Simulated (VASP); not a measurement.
# PbC2: what each functional gives, and what it costs, part 5 of 9

How does the gap of PbC2 depend on the functional? The cell is invented: it takes the structure of a Materials Project entry for CaC2 (space group 139 there), with some of its atoms replaced by other elements, volume scaled by an estimate. It may not be a known or stable phase. LASPH is on for some levels and off for others; the table marks which.

VASP 6.6.1, plane waves and PAW; the level of theory is named at each step.

Still holding for the runs below: Spin-orbit coupling is off here; with elements this heavy it splits and shifts levels by tenths of an eV or more.

So far, least gap on mesh and path (eV): step 3 (bands, level PBE, k 5×5×5) 1.81; step 5 (bands, level PBEsol, k 5×5×5) 1.72; step 6 (bands, level r2SCAN, k 5×5×5) 2.08; step 7 (bands, level TB-mBJ, k 5×5×5) 2.34; step 9 (bands, level HSE06, k 5×5×5) 2.50. The relaxed cell has a = 4.128, c = 6.755 Å (conventional setting).

## 10. Bands with BLYP, k 5×5×5

This step: BLYP; plane waves and PAW (Pb_d, C); invented cell (VASP 6.6.1).

BLYP comes from molecular chemistry and underbinds dense solids.

File INCAR:

```
SYSTEM = PbC2
PREC = Accurate
ENCUT = 520
EDIFF = 1E-06
NELM = 100
ISMEAR = 0
SIGMA = 0.02
LREAL = .FALSE.
ALGO = Normal
GGA = B5
ALDAX = 1
AGGAX = 1
AGGAC = 1
ALDAC = 0
LORBIT = 11
LWAVE = .FALSE.
LCHARG = .FALSE.
KPAR = 4
```

File POSCAR:

```
PbC2
1.0
   -2.0641848795      2.0641848795      3.3773085415
    2.0641848795     -2.0641848795      3.3773085415
    2.0641848795      2.0641848795     -3.3773085415
Pb C
1 2
Direct
    0.0000000000      0.0000000000      0.0000000000
    0.5940435273      0.5940435273      0.0000000000
    0.4059564727      0.4059564727      0.0000000000
```

File KPOINTS:

```
Automatic mesh
0
Gamma
5 5 5
0 0 0
```

File KPOINTS_OPT:

```
Line mode
16
Line-mode
Reciprocal
  0.00000000   0.00000000   0.00000000 GAMMA
  0.00000000   0.00000000   0.50000000 X

  0.00000000   0.00000000   0.50000000 X
 -0.18677800   0.18677800   0.50000000 Y

 -0.18677800   0.18677800   0.50000000 Y
 -0.34338900   0.34338900   0.34338900 S

 -0.34338900   0.34338900   0.34338900 S
  0.00000000   0.00000000   0.00000000 GAMMA

  0.00000000   0.00000000   0.00000000 GAMMA
  0.50000000   0.50000000  -0.50000000 Z

  0.50000000   0.50000000  -0.50000000 Z
  0.34338900   0.65661100  -0.34338900 S1

  0.34338900   0.65661100  -0.34338900 S1
  0.00000000   0.50000000   0.00000000 N

  0.00000000   0.50000000   0.00000000 N
  0.25000000   0.25000000   0.25000000 P

  0.25000000   0.25000000   0.25000000 P
  0.50000000   0.50000000  -0.18677800 Y1

  0.50000000   0.50000000  -0.18677800 Y1
  0.50000000   0.50000000  -0.50000000 Z

  0.00000000   0.00000000   0.50000000 X
  0.25000000   0.25000000   0.25000000 P
```

Potentials, in the order of the species: Pb_d and C (PBE family, release 64).

The run is started by

```bash
mpirun -np 4 vasp_std
```

Numbers of over 12 decimals in the logs are rounded to 6 here.

Log:

```text
[banner, memory and clock lines left out]
running    4 mpi-ranks, on    1 nodes
[...]
[... a notice as in an earlier step ...]

 LDA part: xc-table for (Slater(with rela. corr.)+VWN5), standard interpolation
 POSCAR, INCAR and KPOINTS ok, starting setup
[...]
entering main loop
       N       E                     dE             d eps       ncg     rms          rms(c)
DAV:   1     0.178847198900E+03    0.17885E+03   -0.10947E+04   540   0.151E+03
DAV:   2    -0.467186807059E+01   -0.18352E+03   -0.17886E+03   624   0.374E+02
DAV:   3    -0.205366212050E+02   -0.15865E+02   -0.15835E+02   694   0.111E+02
DAV:   4    -0.209429734753E+02   -0.40635E+00   -0.40614E+00   740   0.218E+01
[...]
DAV:  12    -0.170951196628E+02    0.24119E-04   -0.37837E-04   652   0.127E-01    0.144E-02
DAV:  13    -0.170951209864E+02   -0.13236E-05   -0.35187E-05   603   0.417E-02    0.355E-03
DAV:  14    -0.170951210300E+02   -0.43586E-07   -0.27878E-06   558   0.177E-02
   1 F= -.17095121E+02 E0= -.17095121E+02  d E =-.209540E-12
 Start KPOINTS_OPT (optional k-point list driver)
k-point batch [1-18\176]
       N       E                     dE             ncg
DAV:   1     0.975805220336E+03   -0.73735E+04      540
DAV:   2    -0.219787358609E+04   -0.31737E+04      638
DAV:   3    -0.244155009532E+04   -0.24368E+03      652
DAV:   4    -0.244804094684E+04   -0.64909E+01      701
DAV:   5    -0.244824503864E+04   -0.20409E+00      752
DAV:   6    -0.244824795518E+04   -0.29165E-02      724
DAV:   7    -0.244824799337E+04   -0.38189E-04      737
DAV:   8    -0.244824799378E+04   -0.40517E-06      530
[...]
k-point batch [163-176\176]
       N       E                     dE             ncg
DAV:   1     0.347165132980E+04   -0.10569E+05      420
DAV:   2     0.109631796847E+04   -0.23753E+04      504
DAV:   3     0.925105878652E+03   -0.17121E+03      483
DAV:   4     0.920023936735E+03   -0.50819E+01      572
DAV:   5     0.919856538261E+03   -0.16740E+00      552
DAV:   6     0.919852603806E+03   -0.39345E-02      596
DAV:   7     0.919852564451E+03   -0.39355E-04      545
DAV:   8     0.919852563970E+03   -0.48162E-06      477
```

It took 18 s on 4 MPI ranks of Intel Xeon 6975P-C (Granite Rapids), shared host; peak memory 0.85 GiB.

From OUTCAR (step 10):

```text
  Total        1.1561055      1.1561055      0.2166581      0.0000000      0.0000000      0.0000000
  in kB       32.1795637     32.1795637      6.0305583      0.0000000      0.0000000      0.0000000
  external PRESSURE =      23.4632285 kB  Pullay stress =       0.0000000 kB

 POSITION                                       TOTAL-FORCE (eV/Angst)
 -----------------------------------------------------------------------------------
      0.00000      0.00000      0.00000        -0.000000     -0.000000     -0.000000
      0.00000      0.00000      4.01254        -0.000000     -0.000000     -0.667190
      0.00000      0.00000      2.74208         0.000000      0.000000      0.667190
 -----------------------------------------------------------------------------------
    total drift:                               -0.000000      0.000000     -0.000000

  FREE ENERGIE OF THE ION-ELECTRON SYSTEM (eV)
  ---------------------------------------------------
  free  energy   TOTEN  =       -17.0951210300 eV

  energy  without entropy=      -17.0951210300  energy(sigma->0) =      -17.09512103

[... 2 parts as in an earlier step ...]

[... 1 further part left out ...]
[key lines of the parts left out:]
E-fermi :   3.9465
```

At this level the cell is under a pressure of 2.3 GPa, so at these settings it is away from equilibrium.

Electronic bands along the path, in eV, zero at the valence-band top; v1 is the highest filled band, c1 the lowest empty one:

```csv
point,v4,v3,v2,v1,c1,c2
Γ,-3.67,-2.24,-2.24,-0.16,3.88,4.02
0.47 of the way,-4.09,-2.68,-1.71,-0.43,3.12,3.17
X,-4.61,-4.38,-3.24,-0.52,2.45,4.82
0.53 of the way,-4.78,-4.27,-2.76,-0.50,2.57,4.23
Y,-5.11,-4.00,-1.93,-0.55,2.89,3.38
0.53 of the way,-5.41,-3.27,-1.41,-0.94,3.20,3.33
S,-5.50,-2.46,-1.89,-1.00,3.46,3.50
0.47 of the way,-4.31,-1.90,-1.77,-0.10,2.54,2.56
Γ,-3.67,-2.24,-2.24,-0.16,3.88,4.02
0.47 of the way,-3.39,-2.61,-2.61,-2.06,4.26,4.26
Z,-6.05,-3.02,-3.02,-0.68,5.29,5.68
0.53 of the way,-5.89,-2.84,-2.64,-0.77,4.40,4.55
S1,-5.50,-2.46,-1.89,-1.00,3.46,3.50
0.53 of the way,-4.54,-2.11,-1.82,-1.16,2.51,3.32
N,-3.41,-2.93,-1.94,-0.72,1.92,3.02
0.47 of the way,-3.41,-3.25,-2.37,-2.09,2.99,3.55
P,-3.87,-3.87,-3.02,-2.39,3.52,3.52
0.47 of the way,-4.14,-4.09,-3.08,-1.26,2.86,4.32
Y1,-5.11,-4.00,-1.93,-0.55,2.89,3.38
0.47 of the way,-5.74,-3.40,-1.81,-0.87,3.94,3.98
Z,-6.05,-3.02,-3.02,-0.68,5.29,5.68
jump to X,-4.61,-4.38,-3.24,-0.52,2.45,4.82
0.47 of the way,-4.26,-4.11,-3.42,-1.15,2.73,4.44
P,-3.87,-3.87,-3.02,-2.39,3.52,3.52
```

Of the projections kept (Pb, C), the largest for each band there; the rest of the weight can lie on other orbitals:

```csv
point,v4,v3,v2,v1,c1,c2
Γ,C 0.97,C 0.90,C 0.90,C 0.70,Pb 0.95,C 0.91
X,C 0.89,C 0.70,C 0.77,C 0.85,C 0.84,Pb 0.62
Y,C 0.85,C 0.73,C 0.84,C 0.83,C 0.76,Pb 0.78
S,C 0.83,C 0.89,C 0.63,C 0.94,Pb 0.61,C 0.67
Γ,C 0.97,C 0.90,C 0.90,C 0.70,Pb 0.95,C 0.91
Z,C 0.80,C 0.83,C 0.83,C 0.96,Pb 0.51,Pb 0.73
```

The electronic bands as a text plot (rows in eV, shown from -8.0 to 5.7 only; labels by their first letter):

```
    5.4 |                            +++                    ++
    4.8 |       ++                  +  ++                  ++ +
    4.3 |+     +  +          +++++++    +            ++    +   +
    3.7 |+++  +    +  ++      ++         +      +++++  +  +     +
    3.1 | ++++      +++ +   ++            ++++++ ++ ++  ++     ++
    2.5 |     ++++++     ++++               +  ++     ++      +
    2.0 |                                    ++
    1.4 |
    0.8 |
    0.3 |                   *
   -0.3 |***** *****      ** ****                       *
   -0.9 |     *     **** *           ****** ***       ** ******
   -1.4 |   *        ** ***      * **      *   *     *   **    *
   -2.0 |*** *     **  ********** *      ********   *   *  *    *
   -2.6 | *****   *    *         ***    ***  *  ****  **    *
   -3.2 |     ****    *          ** ****      ***  ***     **** *
   -3.7 |***   *    **       ****            *   *****  ***    **
   -4.3 |   ********       **      *        *        ***      **
   -4.9 |       ****     **         *      *           **
   -5.4 |           *****            *   **              **
   -6.0 |                             ***                  ***
   -6.6 |                             *                      *
   -7.1 |      *****                ** **          ********** ***
   -7.7 |******     *****  *********     ***    ***
         Γ       X  Y  S       Γ      Z   S   N    P    Y   Z|X P
```

The gap is 1.92 eV, indirect. Against PBE that is +0.11 eV; this run took 1.4 times the core time.

## 11. Bands with TPSS, k 5×5×5

This step: TPSS; plane waves and PAW (Pb_d, C); invented cell (VASP 6.6.1).

TPSS is an older meta-GGA.

Edit INCAR of step 10 so:

```diff
@@ -9,7 +9,4 @@
 ALGO = Normal
-GGA = B5
-ALDAX = 1
-AGGAX = 1
-AGGAC = 1
-ALDAC = 0
+METAGGA = TPSS
+LASPH = .TRUE.
 LORBIT = 11
```

POSCAR is that of step 10.

KPOINTS is that of step 10.

KPOINTS_OPT is that of step 10.

The run is started by

```bash
mpirun -np 4 vasp_std
```

Log:

```text
[... set-up lines as in an earlier step ...]
 entering main loop
       N       E                     dE             d eps       ncg     rms          rms(c)
DAV:   1     0.168901401772E+03    0.16890E+03   -0.10958E+04   540   0.152E+03
DAV:   2    -0.640920613328E+01   -0.17531E+03   -0.17076E+03   603   0.374E+02
DAV:   3    -0.204913812844E+02   -0.14082E+02   -0.13922E+02   708   0.106E+02
DAV:   4    -0.208037023527E+02   -0.31232E+00   -0.31212E+00   677   0.190E+01
[...]
DAV:  14    -0.207603736059E+02   -0.59231E-05   -0.20825E-05   694   0.297E-02    0.194E-03
DAV:  15    -0.207603753652E+02   -0.17593E-05   -0.49234E-06   561   0.154E-02    0.506E-03
DAV:  16    -0.207603754133E+02   -0.48060E-07   -0.22146E-07   417   0.496E-03
   1 F= -.20760375E+02 E0= -.20760375E+02  d E =-.567599E-17
 Start KPOINTS_OPT (optional k-point list driver)
k-point batch [1-18\176]
       N       E                     dE             ncg
DAV:   1     0.755671709851E+03   -0.75936E+04      540
DAV:   2    -0.241371070607E+04   -0.31694E+04      624
DAV:   3    -0.265323830331E+04   -0.23953E+03      652
DAV:   4    -0.265960223073E+04   -0.63639E+01      701
DAV:   5    -0.265980306121E+04   -0.20083E+00      729
DAV:   6    -0.265980716490E+04   -0.41037E-02      740
DAV:   7    -0.265980719508E+04   -0.30179E-04      713
DAV:   8    -0.265980719542E+04   -0.33941E-06      522
[...]
k-point batch [163-176\176]
       N       E                     dE             ncg
DAV:   1     0.330200797039E+04   -0.10738E+05      420
DAV:   2     0.921158565076E+03   -0.23808E+04      518
DAV:   3     0.758070230765E+03   -0.16309E+03      476
DAV:   4     0.753561525989E+03   -0.45087E+01      564
DAV:   5     0.753420361891E+03   -0.14116E+00      558
DAV:   6     0.753415238726E+03   -0.51232E-02      590
DAV:   7     0.753415202731E+03   -0.35995E-04      551
DAV:   8     0.753415202342E+03   -0.38850E-06      441
```

Run time: 49 s. Hardware: 4 MPI ranks; peak memory 0.89 GiB.

From OUTCAR (step 11):

```text
  Total       -0.2632375     -0.2632375     -0.3674790      0.0000000      0.0000000      0.0000000
  in kB       -7.3270721     -7.3270721    -10.2285761      0.0000000      0.0000000      0.0000000
  external PRESSURE =      -8.2942401 kB  Pullay stress =       0.0000000 kB

 POSITION                                       TOTAL-FORCE (eV/Angst)
 -----------------------------------------------------------------------------------
      0.00000      0.00000      0.00000         0.000000      0.000000      0.000000
      0.00000      0.00000      4.01254         0.000000      0.000000     -0.159368
      0.00000      0.00000      2.74208        -0.000000     -0.000000      0.159368
 -----------------------------------------------------------------------------------
    total drift:                               -0.000000      0.000000     -0.000000

  FREE ENERGIE OF THE ION-ELECTRON SYSTEM (eV)
  ---------------------------------------------------
  free  energy   TOTEN  =       -20.7603754133 eV

  energy  without entropy=      -20.7603754133  energy(sigma->0) =      -20.76037541

[... 2 parts as in an earlier step ...]

[... 1 further part left out ...]
[key lines of the parts left out:]
E-fermi :   3.5505
```

Electronic bands along the path, in eV, zero at the valence-band top; v1 is the highest filled band, c1 the lowest empty one:

```csv
point,v4,v3,v2,v1,c1,c2
Γ,-3.99,-2.35,-2.35,-0.19,4.01,4.01
0.47 of the way,-4.41,-2.81,-1.82,-0.43,3.02,3.16
X,-4.94,-4.60,-3.39,-0.54,2.24,4.94
0.53 of the way,-5.10,-4.48,-2.88,-0.52,2.39,4.32
Y,-5.45,-4.20,-2.03,-0.56,2.78,3.45
0.53 of the way,-5.76,-3.42,-1.50,-0.97,3.24,3.27
S,-5.85,-2.59,-1.97,-1.06,3.45,3.47
0.47 of the way,-4.63,-2.02,-1.87,-0.09,2.49,2.52
Γ,-3.99,-2.35,-2.35,-0.19,4.01,4.01
0.47 of the way,-3.59,-2.73,-2.73,-2.17,4.31,4.31
Z,-6.42,-3.15,-3.15,-0.72,5.31,5.68
0.53 of the way,-6.25,-2.97,-2.75,-0.82,4.40,4.53
S1,-5.85,-2.59,-1.97,-1.06,3.45,3.47
0.53 of the way,-4.83,-2.24,-1.92,-1.22,2.47,3.32
N,-3.69,-3.05,-2.07,-0.75,1.86,3.10
0.47 of the way,-3.68,-3.41,-2.49,-2.16,2.94,3.56
P,-4.06,-4.06,-3.22,-2.48,3.43,3.43
0.47 of the way,-4.35,-4.34,-3.22,-1.32,2.72,4.32
Y1,-5.45,-4.20,-2.03,-0.56,2.78,3.45
0.47 of the way,-6.09,-3.56,-1.89,-0.91,3.91,4.09
Z,-6.42,-3.15,-3.15,-0.72,5.31,5.68
jump to X,-4.94,-4.60,-3.39,-0.54,2.24,4.94
0.47 of the way,-4.47,-4.37,-3.58,-1.21,2.55,4.45
P,-4.06,-4.06,-3.22,-2.48,3.43,3.43
```

Of the projections kept (Pb, C), the largest for each band there; the rest of the weight can lie on other orbitals:

```csv
point,v4,v3,v2,v1,c1,c2
Γ,C 0.97,C 0.91,C 0.91,C 0.68,C 0.91,C 0.91
X,C 0.90,C 0.71,C 0.78,C 0.84,C 0.82,Pb 0.60
Y,C 0.87,C 0.74,C 0.84,C 0.81,C 0.77,Pb 0.77
S,C 0.84,C 0.89,C 0.62,C 0.93,Pb 0.59,C 0.69
Γ,C 0.97,C 0.91,C 0.91,C 0.68,C 0.91,C 0.91
Z,C 0.82,C 0.84,C 0.84,C 0.96,C 0.51,Pb 1.00
```

The electronic bands as a text plot (rows in eV, shown from -8.0 to 5.7 only; labels by their first letter):

```
    5.4 |                            +++                    ++
    4.8 |       ++                 ++  +                   ++ +
    4.3 |      +  +          ++++++     +            ++    +   +
    3.7 |++   +    +   +      +          +      +++++  ++ +     +
    3.1 | ++++      +++ +   ++            ++++++ ++ ++   +      +
    2.6 |     ++  ++     ++++               +  ++     +++     ++
    2.0 |       ++                           ++
    1.4 |
    0.8 |
    0.3 |                   *
   -0.3 |****   ****      ** ****                       *
   -0.9 |    ***    **** *           *****  ***       ** ******
   -1.4 |            ** ***      *  *     **   *     *   **    *
   -2.0 | ****      *  * *****    **     ** *** *   *   *
   -2.6 |****      *   **     *****     **** * *****   *   *    *
   -3.1 |    ******   *           *******     *** *** *    ***  *
   -3.7 |*     *     *         ***           ****** **   **   ***
   -4.3 | ****  * ***       ***    *               ******     ***
   -4.9 |     *****       **                *         *       *
   -5.4 |          ***  **          *     **           **
   -6.0 |             **             *  **               ***
   -6.6 |                             **                    **
   -7.1 |      ******               ** **          ********** ***
   -7.7 |******      ****  *********     ***     **
         Γ       X  Y  S       Γ      Z   S   N    P    Y   Z|X P
```

The gap is 1.86 eV, indirect. Against PBE that is +0.05 eV; this run took 3.8 times the core time.

(Part 5 of 9 ends here.)

[Lines on the potential files, build, host, timing and source positions are cut from VASP's logs without a mark.]

[Logs are printed without paths, hosts, clocks, repeated set-up lines and the standing remarks that a program may print on its own settings, such as how far it seeks lower states.]

[Hosts, paths, dates, database ids (printed as entryN), source tags and the programs' standing remarks are cut or masked in the printed files.]

[A measured line is paired with the nearest computed mode of its activity, which favours agreement.]

[In band tables of VASP the shares of atoms and orbitals are scaled to a sum of 1 inside the atoms' spheres.]
